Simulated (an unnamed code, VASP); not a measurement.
## ZrS2: VASP beside the unnamed code

One calculation is typed for both programs; each brings its own data sets. How far apart do they land? Of the first pair: The structure shown is the start of the unnamed-code relaxation below; VASP solves that cell, so the two are compared at the walk's first step.

Program: the unnamed code. Level of theory: plane waves, with VASP 6.6.1 beside it; PBEsol. Results are calculated unless marked as measured.

## 1. Set-up

Symmetry: P-3m1, No. 164, trigonal system. The conventional cell has a = 3.610 Å, b = 3.610 Å, c = 5.856 Å, α = 90.00°, β = 90.00°, γ = 120.00°. Zr has 6 S at 2.54 Å nearest. Nearest to S lie 3 Zr at 2.54 Å. Farther neighbours and most contacts between anions are not listed.

## 2. The unnamed code: relaxation, PBEsol

The unnamed code runs on its PAW soft_1 files.

The two programs are compared at the cell with which this relaxation starts, whose forces are those of its first step.

Input file input.yaml:

```yaml
crystal:
  lattice:
    - [3.6099631524, 0.0, 0.0]
    - [-1.8049815762, 3.1263197967, 0.0]
    - [0.0, 0.0, 5.855865212]
  atoms:
    - { symbol: Zr, position: [0.0, 0.0, 0.0] }
    - { symbol: S, position: [0.6666666667, 0.3333333333, 0.7531456737] }
    - { symbol: S, position: [0.3333333333, 0.6666666667, 0.2468543263] }
kpoints:
  mp_grid: { grid: [9, 9, 6] }
hamiltonian:
  xc: pbesol
  pseudopotentials: { kind: paw, paw: { folder: soft_1 }, xc_functional: pbe }
scf:
  occupations: { method: fixed }
  lower_state_search: "off"
output:
  forces: true
  stress: true
  eigenvalues: true
relax:
  adjacent_minimum: "off"
  f_tol: 0.001
  max_steps: 60
  cell: { stress_tol: 0.01, fix: [volume] }
```

Command:

```bash
$ dft run input.yaml --threads 18 --pin off --max-ram 92160MiB --backend cuda --events-out ev --progress --plain --runs-dir out --max-vram 78GiB
```

Numbers of over 12 decimals in the logs are rounded to 6 here.

Output:

```text
Engine: dft, aarch64-unknown-linux-gnu
Pseudopotentials: kind: paw
Pseudopotential: Zr, paw, valence charge 12, recommended cutoff 420 eV (normal), soft_1/Zr.paw
Pseudopotential: S, paw, valence charge 6, recommended cutoff 420 eV (normal), soft_1/S.paw
Functional definition: PBEsol
  exchange = pbesol_x
  correlation = pbesol_c
[...]
Crystal: 3 atoms, lattice volume = 66.089 Å³
Basis set: ecut = 420 eV, 1303 PW (Γ), exchange–correlation on 50×50×80 points (8 copies of the dense FFT grid, shifted against one another)
Bands: 16, of which v1, the nominal top of the filled ones, is band 12 counted from 1 (11 counted from 0)
Symmetry: 12 space group operations
Space group: P-3m1 (ITA 164), of the structure as read, at distance tolerance 4.0e-5 Å
k-points: 62 of 486
Non-local potential: Zr, projectors of the file, l = 0: 3, l = 1: 2, l = 2: 2, l = 3: 1
Non-local potential: S, projectors of the file, l = 0: 2, l = 1: 2, l = 2: 1
PAW form: soft (Blöchl's): semilocal exchange-correlation on the pseudo side does not see the compensation charge
PAW frozen core: Zr, regenerated for the run's functional, and the local potential with it (the file was generated under x = pbe(κ = 0.804, μ = 0.219515), c = pbe(β = 0.066725))
PAW frozen core: S, regenerated for the run's functional, and the local potential with it (the file was generated under x = pbe(κ = 0.804, μ = 0.219515), c = pbe(β = 0.066725))
PAW one-centre angular grid: Zr, 590 points (default); XC on 64 Gauss nodes
PAW one-centre angular grid: S, 110 points (default); XC on 64 Gauss nodes
Initial density: superposition of atomic densities (chi_scale 0.1, normalization cell, long waves kept (reshape's long-wave potential 0.06 eV rms))
Initial wavefunctions: pseudopotential atomic-orbital guess
[...]
Functional: x = pbesol(κ = 0.804, μ = 0.123457), c = pbesol(β = 0.046)
SCF iter   1: F=—  HF=-5904.574620 eV  |F-HF|=—  |Δ(HF+E_count)|=         —  Δρ=5.24e-2  dr2=6.54e0  ethr=3.10e-3  ⟨swp⟩=4.3  Hψ=5067  notcnv=0  defer=116
preconditioner: auto → Resta (q_TF=auto, 2.304 Å⁻¹)  ε∞=6.9  [insulator: Δε(μ)=0.412 eV  Ē_g=7.492 eV  n_scr=22 (ndim 8)  ℏωp=18.3 eV  f_vac=0.000  ε∞_Penn≈6.9]
SCF iter   2: F=—  HF=-5903.386136 eV  |F-HF|=—  |Δ(HF+E_count)|=    1.19e0  Δρ=2.20e-2  dr2=7.70e-1  ethr=3.10e-3  ⟨swp⟩=3.4  Hψ=2248  notcnv=0  defer=106
[...]
SCF iter   8: F=-5903.171690 eV  HF=-5903.171690 eV  |F-HF|=2.19e-8  |Δ(HF+E_count)|=   1.32e-6  Δρ=9.26e-6  dr2=8.09e-8  ethr=4.17e-10  ⟨swp⟩=9.9  Hψ=6841  notcnv=0
SCF 1 converged in 8 iterations: F = -5903.171690 eV  dr2 = 8.09e-8
  greatest PAW one-centre occupation: 0.996 electrons in one spin orbital (limit 2), on the Zr atom at site 0 (counted from 0), in its partial waves of l = 0
relax step   1: F+E_penalty+E_count = -5903.17169047 eV  Δ(F+E_penalty+E_count) = +0.000e0 eV  max|allowed force component| = 1.841e-1 eV/Å  Δτ_max = 0.0000 Å  P = +1.521 GPa  Ω = 66.089 Å³  fix = [volume]  reactions: volume +1.521 GPa  (8 SCF iters, dr2 threshold 1.00e-7 eV, accepted)
[...]
relax step   2: F+E_penalty+E_count = -5903.17317090 eV  Δ(F+E_penalty+E_count) = -1.480e-3 eV  max|allowed force component| = 1.638e-1 eV/Å  Δτ_max = 0.0331 Å  P = -0.493 GPa  Ω = 66.089 Å³  energy of the carried Pulay correction = -9.910e-19 eV  fix = [volume]  reactions: volume -0.493 GPa  (5 SCF iters, dr2 threshold 3.00e-7 eV, accepted)
[...]
relax step   3: F+E_penalty+E_count = -5903.17547944 eV  Δ(F+E_penalty+E_count) = -2.309e-3 eV  max|allowed force component| = 2.677e-4 eV/Å  Δτ_max = 0.0137 Å  P = +0.272 GPa  Ω = 66.089 Å³  fix = [volume]  reactions: volume +0.272 GPa  (5 SCF iters, dr2 threshold 3.00e-7 eV, accepted)
[...]
relax step   4: F+E_penalty+E_count = -5903.17548923 eV  Δ(F+E_penalty+E_count) = -9.799e-6 eV  max|allowed force component| = 2.036e-4 eV/Å  Δτ_max = 0.0004 Å  P = +0.305 GPa  Ω = 66.089 Å³  energy of the carried Pulay correction = -9.910e-19 eV  fix = [volume]  reactions: volume +0.305 GPa  (4 SCF iters, dr2 threshold 5.19e-9 eV, accepted)
[...]
relax step   5: F+E_penalty+E_count = -5903.17549292 eV  Δ(F+E_penalty+E_count) = -3.681e-6 eV  max|allowed force component| = 1.829e-4 eV/Å  Δτ_max = 0.0000 Å  P = +0.304 GPa  Ω = 66.089 Å³  fix = [volume]  reactions: volume +0.304 GPa  stress off target by 5.77e-4 GPa on what of the cell is left free  SCF on the basis re-selected at this cell (its energy is not comparable with the rows above)  (8 SCF iters)
basis re-selected at this cell: Δ(F+E_penalty+E_count) = -3.681e-6 eV, ΔP = -0.000 GPa vs the last step (what re-selecting the basis moved, of the pressure what is left beyond the Pulay correction that the steps carried, after the strain that the cell walked since its last selection, with what the two solves' SCF thresholds leave and, on support functions, any second-order correction that the steps lacked; it is no m [...]
SCF converged after 8 iterations
Free energy (F): -5903.175493 eV
Harris-Foulkes:  -5903.175493 eV  (|F-HF|=9.09e-13)
Internal energy: -5903.175493 eV  (E = F + TS)
E sigma→0 (E₀):  -5903.175493 eV
Fermi energy:    7.437462 eV
--- Per-component energies (eV) ---
  E_band       = -157.592587
  E_kinetic    = 527.219202
  E_local      = -1255.056590  (includes V_loc(G=0)·N_el)
  E_nonlocal   = 143.808625
  E_hartree    = 444.528195
  E_xc         = -330.394270
  E_vxc        = -348.403174  (∫ρ·V_xc dr)
  E_paw        = -4093.924381  (= ΣΔE_a)
  E_vpaw       = -114.217010  (= ΣTr[D̂ρ^β])
  E_aug_tail   = -0.000024  (compensation charges beyond the density's cutoff)
  E_ewald      = -1339.645870
  E_core_change = 0.289620  (= ΣΔE_core)
  E_smearing   = -0.000000  (= −TS)
  E_closure    = -0.000000  (closes the sum)
  Σ components = -5903.175493   (vs F -5903.175493, Δ=0.00e0)
--- Forces (eV/Å), atoms counted from 1 ---
  atom   1  Zr    -0.00000000    -0.00000000     0.00000000
  atom   2  S      0.00000000    -0.00000000    -0.00018287
  atom   3  S      0.00000000     0.00000000     0.00018287
  max |Σ_I F_I| component: 9.25e-18 eV/Å
--- Stress (GPa, compression-positive) ---
        0.304723       0.000000       0.000000
        0.000000       0.304723      -0.000000
        0.000000      -0.000000       0.303858
  P = ⅓ Tr σ = 0.3044 GPa (3.044 kbar)
--- Band table (eV; the first three rows and the last of 62) ---
  k-point 0: bands = [... 8 lower, 4.5501, 7.3247, 7.3247, 7.4375, 8.9163, 8.9163, 9.6241, 12.2884]
  k-point 1: bands = [... 8 lower, 4.5616, 6.9463, 7.2821, 7.2821, 8.9056, 8.9056, 9.8091, 12.3968]
  k-point 2: bands = [... 8 lower, 4.5852, 6.0067, 7.1990, 7.1990, 8.8837, 8.8837, 10.0069, 12.6265]
  k-point 61: bands = [... 8 lower, 4.2355, 5.2369, 5.5134, 5.5134, 9.7388, 10.2114, 10.2114, 13.1204]
--- Relaxed structure (4 steps of the walk, 4 accepted, 1 SCFs on fresh bases) ---
  F+E_penalty+E_count = -5903.17549292 eV   max|allowed force component| = 1.829e-4 eV/Å   (the final SCF, on the basis selected at the relaxed cell)
  cell:  # Å, volume = 66.0887 Å³
    - [3.622159, 0, -8.996014218740292e-19]
    - [-1.811079, 3.136881, 4.498007109370225e-19]
    - [-1.4592793468041617e-18, 0, 5.816500]
  atoms:
    - { symbol: Zr, position: [0, 0, 0] }
    - { symbol: S, position: [0.666667, 0.333333, 0.749907] }
    - { symbol: S, position: [0.333333, 0.666667, 0.250093] }
```

The job ended after 3.4 s (1 × NVIDIA GB200 (shared by up to 2 runs) with 18 threads of Arm Neoverse V2, shared host; peak memory 1.1 GiB).

The column dr2 measures how far the density is from self-consistency, as an energy; F and HF (Harris–Foulkes) agree once it is small.

## 3. VASP: single point, PBEsol, start cell, pair 1

The same cell, functional and mesh now go to VASP, with its own data sets.

Lines of VASP's logs that name or quote its potential files are left out.

Input file INCAR:

```
SYSTEM = ZrS2
PREC = Accurate
ENCUT = 400
EDIFF = 1E-06
NELM = 120
ISMEAR = 0
SIGMA = 0.01
LREAL = .FALSE.
ALGO = Normal
GGA = PS
NBANDS = 18
LASPH = .TRUE.
LORBIT = 11
LWAVE = .FALSE.
LCHARG = .FALSE.
ISIF = 2
GGA_COMPAT = .FALSE.
EFERMI = MIDGAP
KPAR = 2
```

Input file POSCAR:

```
ZrS2
1.0
    3.6099630000      0.0000000000      0.0000000000
   -1.8049820000      3.1263200000      0.0000000000
    0.0000000000      0.0000000000      5.8558650000
Zr S
1 2
Direct
    0.0000000000      0.0000000000      0.0000000000
    0.6666669047      0.3333334400      0.7531457778
    0.3333333724      0.6666665600      0.2468543930
```

Input file KPOINTS:

```
Automatic mesh
0
Gamma
9 9 6
0 0 0
```

The projector-augmented-wave data sets are Zr_sv and S (PBE family, release 64).

Command:

```bash
$ mpirun -np 2 vasp_std
```

Output:

```text
[banner, memory and clock lines left out]
running    2 mpi-ranks, on    1 nodes
 distrk:  each k-point on    1 cores,    2 groups
 distr:  one band on    1 cores,    1 groups

 POSCAR found type information on POSCAR ZrS
 POSCAR found :  2 types and       3 ions
|                                                                             |
|               ----> ADVICE to this user running VASP <----                  |
|                                                                             |
|     You enforced a specific xc type in the INCAR file but a different       |
|     [... a line on the potential file left out ...]
|     I HOPE YOU KNOW WHAT YOU ARE DOING!                                     |
|                                                                             |

 LDA part: xc-table for (Slater+PW92), standard interpolation
 POSCAR, INCAR and KPOINTS ok, starting setup
 FFT: planning ... GRIDC
 FFT: planning ... GRID_SOFT
 FFT: planning ... GRID
 WAVECAR not read
 entering main loop
       N       E                     dE             d eps       ncg     rms          rms(c)
DAV:   1     0.142586916734E+03    0.14259E+03   -0.10425E+04  2232   0.101E+03
DAV:   2    -0.161835783129E+02   -0.15877E+03   -0.15567E+03  2910   0.263E+02
DAV:   3    -0.242838160916E+02   -0.81002E+01   -0.80626E+01  3678   0.550E+01
DAV:   4    -0.244418423917E+02   -0.15803E+00   -0.15789E+00  3140   0.700E+00
DAV:   5    -0.244467379486E+02   -0.48956E-02   -0.48946E-02  3402   0.959E-01    0.176E+01
DAV:   6    -0.226343832883E+02    0.18124E+01   -0.57107E+00  2578   0.139E+01    0.827E+00
DAV:   7    -0.225536972129E+02    0.80686E-01   -0.58765E-01  3256   0.423E+00    0.361E+00
DAV:   8    -0.225541804440E+02   -0.48323E-03   -0.74393E-02  2938   0.167E+00    0.794E-01
DAV:   9    -0.225533390404E+02    0.84140E-03   -0.87008E-03  2642   0.627E-01    0.447E-01
DAV:  10    -0.225534868671E+02   -0.14783E-03   -0.20214E-03  2960   0.322E-01    0.241E-01
DAV:  11    -0.225534217280E+02    0.65139E-04   -0.20383E-04  2810   0.103E-01    0.468E-02
DAV:  12    -0.225534346217E+02   -0.12894E-04   -0.64702E-05  2628   0.482E-02    0.311E-02
DAV:  13    -0.225534327497E+02    0.18720E-05   -0.73477E-06  2846   0.149E-02    0.983E-03
DAV:  14    -0.225534327315E+02    0.18239E-07   -0.74215E-07  1746   0.474E-03
   1 F= -.22553433E+02 E0= -.22553433E+02  d E =0.000000E+00
```

Parts of OUTCAR (step 3):

```text
ion  position               nearest neighbor table
   1  0.000  0.000  0.000-   2 2.54   2 2.54   3 2.54   3 2.54   2 2.54   3 2.54
   2  0.667  0.333  0.753-   1 2.54   1 2.54   1 2.54
   3  0.333  0.667  0.247-   1 2.54   1 2.54   1 2.54

  LATTYP: Found a hexagonal cell.
 ALAT       =     3.6099630000
 C/A-ratio  =     1.6221398945

 Subroutine GETGRP returns: Found 12 space group operations
 (whereof 12 operations were pure point group operations)

The static configuration has the point symmetry D_3d.

 Found     62 irreducible k-points:

   k-points           NKPTS =     62   k-points in BZ     NKDIM =     62   number of bands    NBANDS=     18

   dimension x,y,z NGX =    24 NGY =   24 NGZ =   40
   dimension x,y,z NGXF=    48 NGYF=   48 NGZF=   80

   ENCUT  =  400.0 eV  29.40 Ry    5.42 a.u.   5.89  5.89  9.55*2*pi/ulx,y,z

   NELECT =      24.0000    total number of electrons

 k-points in reciprocal lattice and weights: Automatic mesh
   0.00000000  0.00000000  0.00000000       0.002
   0.11111111  0.00000000  0.00000000       0.012
   0.22222222  0.00000000  0.00000000       0.012
   0.33333333  0.00000000  0.00000000       0.012
   0.44444444  0.00000000  0.00000000       0.012
   0.11111111  0.11111111  0.00000000       0.012
   0.22222222  0.11111111  0.00000000       0.025
   0.33333333  0.11111111  0.00000000       0.025
   0.44444444  0.11111111  0.00000000       0.012
[...]
0.33333333  0.22222222  0.50000000       0.025
   0.33333333  0.33333333  0.50000000       0.004

 average (electrostatic) potential at core
       1 -78.5868       2 -85.6501       3 -85.6501

 E-fermi :   5.2908

 k-point     1 :       0.0000    0.0000    0.0000
  band No.  band energies     occupation
    ...
      8       2.0115      2.00000
      9       2.0115      2.00000
     10       4.8266      2.00000
     11       4.8266      2.00000
     12       4.8711      2.00000
     13       6.4241      0.00000
     14       6.4241      0.00000
     15       7.1540      0.00000
     16       9.8985      0.00000
     17       9.8985      0.00000
    ...

 k-point     2 :       0.1111    0.0000    0.0000
  band No.  band energies     occupation
    ...
      8       1.8674      2.00000
      9       2.0935      2.00000
     10       3.9820      2.00000
     11       4.4547      2.00000
     12       4.8935      2.00000
     13       6.5054      0.00000
     14       6.8533      0.00000
     15       7.3076      0.00000
     16       9.5351      0.00000
     17       9.8717      0.00000
    ...

 k-point     3 :       0.2222    0.0000    0.0000
  band No.  band energies     occupation
    ...
      8       1.6754      2.00000
      9       2.2661      2.00000
     10       2.5735      2.00000
     11       3.9351      2.00000
     12       4.5612      2.00000
     13       6.3041      0.00000
     14       7.4917      0.00000
     15       7.7436      0.00000
     16       9.7639      0.00000
     17      10.0083      0.00000
    ...

  Total        0.6575073      0.6575074      0.5778652     -0.0000001      0.0000000     -0.0000000
  in kB       15.9398387     15.9398422     14.0090887     -0.0000025      0.0000000     -0.0000000
  external PRESSURE =      15.2962565 kB  Pullay stress =       0.0000000 kB

  energy-cutoff  :      400.00
  volume of cell :       66.09
      direct lattice vectors                 reciprocal lattice vectors
     3.609963000  0.000000000  0.000000000     0.277011149  0.159932489  0.000000000
    -1.804982000  3.126320000  0.000000000     0.000000000  0.319864889  0.000000000
     0.000000000  0.000000000  5.855865000     0.000000000  0.000000000  0.170768964

 POSITION                                       TOTAL-FORCE (eV/Angst)
 -----------------------------------------------------------------------------------
      0.00000      0.00000      0.00000         0.000000      0.000000      0.000000
      1.80498      1.04211      4.41032        -0.000000      0.000000     -0.201674
      0.00000      2.08421      1.44555         0.000000     -0.000000      0.201674
 -----------------------------------------------------------------------------------
    total drift:                               -0.000510     -0.000000     -0.000520

  FREE ENERGIE OF THE ION-ELECTRON SYSTEM (eV)
  ---------------------------------------------------
  free  energy   TOTEN  =       -22.5534327315 eV

  energy  without entropy=      -22.5534327315  energy(sigma->0) =      -22.55343273

 total charge
# of ion       s       p       d       tot
------------------------------------------
    1        2.179   6.028   1.498   9.705
    2        1.341   2.399   0.000   3.740
    3        1.341   2.399   0.000   3.740
--------------------------------------------------
tot          4.861  10.827   1.498  17.185

[... 3 further parts left out ...]
```

The run ends at a pressure of 1.53 GPa, with forces up to 0.20 eV/Å.

## 4. Comparison

Known differences besides the potentials themselves: fixed occupations in the unnamed code, narrow Gaussian smearing in VASP; the cutoff is 420 eV in the unnamed code and 400 eV in VASP; the unnamed code makes its cores anew for this functional, VASP keeps those of its PBE data sets. Total energies have different zeros and are not compared.

Forces (eV/Å; atoms numbered as in POSCAR):

| atom | unnamed code x, y, z | VASP x, y, z |
| --- | --- | --- |
| Zr1 | 0.000, 0.000, 0.000 | 0.000, 0.000, 0.000 |
| S2 | 0.000, 0.000, -0.184 | 0.000, 0.000, -0.202 |
| S3 | 0.000, 0.000, 0.184 | 0.000, 0.000, 0.202 |

The forces differ by 8.3 meV/Å r.m.s., which is 8.7 % of the r.m.s. force of 0.095 eV/Å (both taken over all components).

## 5. The unnamed code: relaxation, PBEsol

This run makes the geometry at which the two programs are then compared.

The structure compared here is the end of the unnamed-code relaxation.

This is the run of step 2 again, met here at its other cell.

## 6. VASP: single point, PBEsol, cell relaxed in part, pair 2

The same cell, functional and mesh now go to VASP, with its own data sets.

INCAR: that of step 3 with these lines changed.

```diff
@@ -2,3 +2,3 @@
 PREC = Accurate
-ENCUT = 400
+ENCUT = 500
 EDIFF = 1E-06
```

Input file POSCAR:

```
ZrS2
1.0
    3.6221585004      0.0000000000      0.0000000000
   -1.8110792502      3.1368812779      0.0000000000
    0.0000000000      0.0000000000      5.8164996831
Zr S
1 2
Direct
    0.0000000000      0.0000000000      0.0000000000
    0.6666666667      0.3333333333      0.7499069900
    0.3333333333      0.6666666667      0.2500930100
```

KPOINTS is that of step 3.

Command:

```bash
$ mpirun -np 2 vasp_std
```

Output:

```text
[banner, memory and clock lines left out]
running    2 mpi-ranks, on    1 nodes
[...]
[... a notice as in an earlier step ...]

 LDA part: xc-table for (Slater+PW92), standard interpolation
 POSCAR, INCAR and KPOINTS ok, starting setup
[...]
entering main loop
       N       E                     dE             d eps       ncg     rms          rms(c)
DAV:   1     0.162363244939E+03    0.16236E+03   -0.11862E+04  2232   0.120E+03
DAV:   2    -0.150188699136E+02   -0.17738E+03   -0.17349E+03  2846   0.284E+02
DAV:   3    -0.242547140716E+02   -0.92358E+01   -0.91993E+01  3718   0.599E+01
DAV:   4    -0.244769906905E+02   -0.22228E+00   -0.22208E+00  3186   0.805E+00
[...]
DAV:  12    -0.225585284418E+02   -0.14311E-04   -0.65658E-05  2704   0.489E-02    0.333E-02
DAV:  13    -0.225585252359E+02    0.32059E-05   -0.87118E-06  2760   0.164E-02    0.994E-03
DAV:  14    -0.225585251858E+02    0.50175E-07   -0.68026E-07  1730   0.459E-03
   1 F= -.22558525E+02 E0= -.22558525E+02  d E =0.000000E+00
```

OUTCAR, selected parts (step 6):

```text
  Total        0.1328986      0.1328986      0.1503666      0.0000000      0.0000000      0.0000000
  in kB        3.2218391      3.2218391      3.6453128      0.0000000      0.0000000      0.0000000
  external PRESSURE =       3.3629970 kB  Pullay stress =       0.0000000 kB

 POSITION                                       TOTAL-FORCE (eV/Angst)
 -----------------------------------------------------------------------------------
      0.00000      0.00000      0.00000        -0.000000      0.000000      0.000000
      1.81108      1.04563      4.36183        -0.000000      0.000000     -0.015104
     -0.00000      2.09125      1.45467         0.000000     -0.000000      0.015104
 -----------------------------------------------------------------------------------
    total drift:                               -0.000000      0.000000      0.000000

  FREE ENERGIE OF THE ION-ELECTRON SYSTEM (eV)
  ---------------------------------------------------
  free  energy   TOTEN  =       -22.5585251858 eV

  energy  without entropy=      -22.5585251858  energy(sigma->0) =      -22.55852519

[... 1 part as in an earlier step ...]

[... 2 further parts left out ...]
[key lines of the parts left out:]
E-fermi :   5.3246
```

The run ends at a pressure of 0.34 GPa, with forces up to 0.015 eV/Å.

[end of part 1 of 2]

[Lines on the potential files, build, host, timing and source positions are cut from VASP's logs without a mark.]

[Logs are printed without paths, hosts, clocks, repeated set-up lines and the standing remarks that a program may print on its own settings, such as how far it seeks lower states.]

[Hosts, paths, dates, database ids (printed as entryN), source tags and the programs' standing remarks are cut or masked in the printed files.]

[VASP runs that did not converge can be left out without a line of their own.]
